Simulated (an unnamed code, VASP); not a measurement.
# CsFeO2: VASP beside the unnamed code, part 2 of 4

Aim: how closely do two programs agree when they are given the same cell, functional and k mesh? The cell is taken from a series of runs on this material, whose earlier steps may have relaxed, scaled, displaced or heated it; both programs get it as it stands.

VASP 6.6.1 and the unnamed code.

So far: Starting point; the unnamed code: electric field gradients, PBE, DFT+U.

### 3. VASP: electric field gradients, PBE, DFT+U

Level of this step: PBE, DFT+U (Fe d 5.5 eV), spin-polarised from a ferromagnetic start; plane waves and PAW (Cs_sv, Fe, O) (VASP).

The same cell, functional, mesh and smearing now go to VASP, with its own data sets and cutoff.

Lines of VASP's logs that name or quote its potential files are left out.

INCAR

```
SYSTEM = CsFeO2
PREC = Accurate
ENCUT = 520
EDIFF = 1E-06
NELM = 100
ISMEAR = -1
SIGMA = 0.01
LREAL = .FALSE.
ALGO = Normal
GGA = PE
NBANDS = 47
ISPIN = 2
MAGMOM = 0 0 3.79 3.79 0.29 0.29 0.29 0.29
LDAU = .TRUE.
LDAUTYPE = 2
LDAUL = -1 2 -1
LDAUU = 0 5.5 0
LDAUJ = 0 0 0
LDAUPRINT = 1
LASPH = .TRUE.
LMAXMIX = 4
LORBIT = 11
LWAVE = .FALSE.
LCHARG = .FALSE.
KPAR = 2
ISIF = 2
LEFG = .TRUE.
```

POSCAR

```
CsFeO2
1.0
    0.0000000000      4.3006251767      4.3006251767
    4.3006251767      0.0000000000      4.3006251767
    4.3006251767      4.3006251767      0.0000000000
Cs Fe O
2 2 4
Direct
    0.5000000000      0.5000000000      0.5000000000
    0.7500000000      0.7500000000      0.7500000000
    0.0000000000      0.0000000000      0.0000000000
    0.2500000000      0.2500000000      0.2500000000
    0.1250000000      0.1250000000      0.1250000000
    0.1250000000      0.1250000000      0.6250000000
    0.1250000000      0.6250000000      0.1250000000
    0.6250000000      0.1250000000      0.1250000000
```

KPOINTS

```
Automatic mesh
0
Gamma
4 4 4
0 0 0
```

PAW data sets: Cs_sv, Fe and O (PBE family, release 64).

The run is started by

```bash
$ mpirun -np 2 vasp_std
```

The log of the run:

```text
[banner, memory and clock lines left out]
running    2 mpi-ranks, on    1 nodes
 distrk:  each k-point on    1 cores,    2 groups
 distr:  one band on    1 cores,    1 groups

 POSCAR found type information on POSCAR CsFeO
 POSCAR found :  3 types and       8 ions
 LDA part: xc-table for (Slater+PW92), standard interpolation
 POSCAR, INCAR and KPOINTS ok, starting setup
 FFT: planning ... GRIDC
 FFT: planning ... GRID_SOFT
 FFT: planning ... GRID
 WAVECAR not read
 entering main loop
       N       E                     dE             d eps       ncg     rms          rms(c)
DAV:   1     0.582999634124E+03    0.58300E+03   -0.24458E+04  1504   0.118E+03
DAV:   2     0.300214586885E+02   -0.55298E+03   -0.50217E+03  1574   0.307E+02
DAV:   3    -0.556933692246E+02   -0.85715E+02   -0.83892E+02  1809   0.143E+02
DAV:   4    -0.586425291641E+02   -0.29492E+01   -0.29355E+01  1818   0.295E+01
DAV:   5    -0.587199975071E+02   -0.77468E-01   -0.77438E-01  1813   0.453E+00    0.425E+01
DAV:   6    -0.434147304270E+02    0.15305E+02   -0.79995E+01  2219   0.988E+01    0.641E+01
DAV:   7    -0.447357300963E+02   -0.13210E+01   -0.15209E+01  1976   0.299E+01    0.323E+01
DAV:   8    -0.443552153871E+02    0.38051E+00   -0.26665E+00  2269   0.130E+01    0.221E+01
DAV:   9    -0.441872892242E+02    0.16793E+00   -0.53905E-01  2227   0.102E+01    0.615E+00
DAV:  10    -0.442255339887E+02   -0.38245E-01   -0.83395E-02  1906   0.410E+00    0.187E+00
DAV:  11    -0.442219235173E+02    0.36105E-02   -0.53175E-02  1971   0.366E+00    0.513E-01
DAV:  12    -0.442239139601E+02   -0.19904E-02   -0.19917E-02  2216   0.103E+00    0.139E-01
DAV:  13    -0.442241589025E+02   -0.24494E-03   -0.22302E-03  2003   0.313E-01    0.917E-02
DAV:  14    -0.442243047253E+02   -0.14582E-03   -0.32719E-04  2056   0.247E-01    0.589E-02
DAV:  15    -0.442243147437E+02   -0.10018E-04   -0.91477E-05  1962   0.116E-01    0.358E-02
DAV:  16    -0.442243154370E+02   -0.69327E-06   -0.59205E-06  1714   0.217E-02
ion   1
     0.0000000    -0.0000000     0.0000000    -0.0000000     0.0000000     0.0000000
     0.0000593    -0.0000000     0.0000000    -0.0000000     0.0000000     0.0000000
     0.0000817    -0.0000000     0.0000000    -0.0000000     0.0000000     0.0000000
     0.0001125    -0.0000000     0.0000000    -0.0000000     0.0000000     0.0000000
     0.0001549    -0.0000000     0.0000000    -0.0000000     0.0000000     0.0000000

     0.0000000    -0.0000000     0.0000000    -0.0000000     0.0000000     0.0000000
     0.0000593    -0.0000000     0.0000000    -0.0000000     0.0000000     0.0000000
     0.0000817    -0.0000000     0.0000000    -0.0000000     0.0000000     0.0000000
     0.0001125    -0.0000000     0.0000000    -0.0000000     0.0000000     0.0000000
     0.0001549    -0.0000000     0.0000000    -0.0000000     0.0000000     0.0000000

ion   2
     0.0000000    -0.0000000     0.0000000     0.0000000     0.0000000     0.0000000
     0.0000593    -0.0000000     0.0000000     0.0000000     0.0000000     0.0000000
     0.0000817    -0.0000000     0.0000000     0.0000000     0.0000000     0.0000000
     0.0001125    -0.0000000     0.0000000     0.0000000     0.0000000     0.0000000
     0.0001549    -0.0000000     0.0000000     0.0000000     0.0000000     0.0000000

     0.0000000    -0.0000000     0.0000000     0.0000000     0.0000000     0.0000000
     0.0000593    -0.0000000     0.0000000     0.0000000     0.0000000     0.0000000
     0.0000817    -0.0000000     0.0000000     0.0000000     0.0000000     0.0000000
     0.0001125    -0.0000000     0.0000000     0.0000000     0.0000000     0.0000000
     0.0001549    -0.0000000     0.0000000     0.0000000     0.0000000     0.0000000

ion   3
     0.0000000    -0.0000000     0.0000000    -0.0000000    -0.0000000    -0.0000000
     0.0000445    -0.0000000     0.0000000    -0.0000000    -0.0000000    -0.0000000
     0.0000605    -0.0000000     0.0000000    -0.0000000    -0.0000000    -0.0000000
     0.0000823    -0.0000000     0.0000000    -0.0000000    -0.0000000    -0.0000000
     0.0001120    -0.0000000     0.0000000    -0.0000000    -0.0000000    -0.0000000

     0.0000000    -0.0000000     0.0000000    -0.0000000    -0.0000000    -0.0000000
     0.0000445    -0.0000000     0.0000000    -0.0000000    -0.0000000    -0.0000000
     0.0000605    -0.0000000     0.0000000    -0.0000000    -0.0000000    -0.0000000
     0.0000823    -0.0000000     0.0000000    -0.0000000    -0.0000000    -0.0000000
     0.0001120    -0.0000000     0.0000000    -0.0000000    -0.0000000    -0.0000000

ion   4
     0.0000000    -0.0000000     0.0000000     0.0000000     0.0000000    -0.0000000
     0.0000445    -0.0000000     0.0000000     0.0000000     0.0000000    -0.0000000
     0.0000605    -0.0000000     0.0000000     0.0000000     0.0000000    -0.0000000
     0.0000823    -0.0000000     0.0000000     0.0000000     0.0000000    -0.0000000
     0.0001120    -0.0000000     0.0000000     0.0000000     0.0000000    -0.0000000

     0.0000000    -0.0000000     0.0000000     0.0000000     0.0000000    -0.0000000
     0.0000445    -0.0000000     0.0000000     0.0000000     0.0000000    -0.0000000
     0.0000605    -0.0000000     0.0000000     0.0000000     0.0000000    -0.0000000
     0.0000823    -0.0000000     0.0000000     0.0000000     0.0000000    -0.0000000
     0.0001120    -0.0000000     0.0000000     0.0000000     0.0000000    -0.0000000

ion   5
     0.0000000    -2.1341690    -2.1341690    -0.0000000    -2.1341690     0.0000000
     0.0000293    -2.1341689    -2.1341689    -0.0000000    -2.1341689     0.0000000
     0.0000403    -2.1341689    -2.1341689    -0.0000000    -2.1341689     0.0000000
     0.0000555    -2.1341689    -2.1341689    -0.0000000    -2.1341689     0.0000000
     0.0000765    -2.1341688    -2.1341688    -0.0000000    -2.1341688     0.0000000

     0.0000000   -10.0016159   -10.0016159    -0.0000000   -10.0016159     0.0000000
     0.0000293   -10.0016129   -10.0016129    -0.0000000   -10.0016129     0.0000000
     0.0000403   -10.0016109   -10.0016109    -0.0000000   -10.0016109     0.0000000
     0.0000555   -10.0016074   -10.0016074    -0.0000000   -10.0016074     0.0000000
     0.0000765   -10.0016017   -10.0016017    -0.0000000   -10.0016017     0.0000000

ion   6
     0.0000000    -2.1341690     2.1341690    -0.0000000     2.1341690     0.0000000
     0.0000293    -2.1341689     2.1341689    -0.0000000     2.1341689     0.0000000
     0.0000403    -2.1341689     2.1341689    -0.0000000     2.1341689     0.0000000
     0.0000555    -2.1341689     2.1341689    -0.0000000     2.1341689     0.0000000
     0.0000765    -2.1341688     2.1341688    -0.0000000     2.1341688     0.0000000

     0.0000000   -10.0016159    10.0016159    -0.0000000    10.0016159     0.0000000
     0.0000293   -10.0016129    10.0016129    -0.0000000    10.0016129     0.0000000
     0.0000403   -10.0016109    10.0016109    -0.0000000    10.0016109     0.0000000
     0.0000555   -10.0016074    10.0016074    -0.0000000    10.0016074     0.0000000
     0.0000765   -10.0016017    10.0016017    -0.0000000    10.0016017     0.0000000

ion   7
     0.0000000     2.1341690     2.1341690    -0.0000000    -2.1341690     0.0000000
     0.0000293     2.1341689     2.1341689    -0.0000000    -2.1341689     0.0000000
     0.0000403     2.1341689     2.1341689    -0.0000000    -2.1341689     0.0000000
     0.0000555     2.1341689     2.1341689    -0.0000000    -2.1341689     0.0000000
     0.0000765     2.1341688     2.1341688    -0.0000000    -2.1341688     0.0000000

     0.0000000    10.0016159    10.0016159    -0.0000000   -10.0016159     0.0000000
     0.0000293    10.0016129    10.0016129    -0.0000000   -10.0016129     0.0000000
     0.0000403    10.0016109    10.0016109    -0.0000000   -10.0016109     0.0000000
     0.0000555    10.0016074    10.0016074    -0.0000000   -10.0016074     0.0000000
     0.0000765    10.0016017    10.0016017    -0.0000000   -10.0016017     0.0000000

ion   8
     0.0000000     2.1341690    -2.1341690     0.0000000     2.1341690    -0.0000000
     0.0000293     2.1341689    -2.1341689     0.0000000     2.1341689    -0.0000000
     0.0000403     2.1341689    -2.1341689     0.0000000     2.1341689    -0.0000000
     0.0000555     2.1341689    -2.1341689     0.0000000     2.1341689    -0.0000000
     0.0000765     2.1341688    -2.1341688     0.0000000     2.1341688    -0.0000000

     0.0000000    10.0016159   -10.0016159     0.0000000    10.0016159    -0.0000000
     0.0000293    10.0016129   -10.0016129     0.0000000    10.0016129    -0.0000000
     0.0000403    10.0016109   -10.0016109     0.0000000    10.0016109    -0.0000000
     0.0000555    10.0016074   -10.0016074     0.0000000    10.0016074    -0.0000000
     0.0000765    10.0016017   -10.0016017     0.0000000    10.0016017    -0.0000000

   1 F= -.44224315E+02 E0= -.44224315E+02  d E =-.293021E-13  mag=    10.0000
```

(Continued in part 3 of 4.)

[Lines on the potential files, build, host, timing and source positions are cut from VASP's logs without a mark.]

[Logs are printed without paths, hosts, clocks, repeated set-up lines and the standing remarks that a program may print on its own settings, such as how far it seeks lower states.]

[Hosts, paths, dates, database ids (printed as entryN), source tags and the programs' standing remarks are cut or masked in the printed files.]
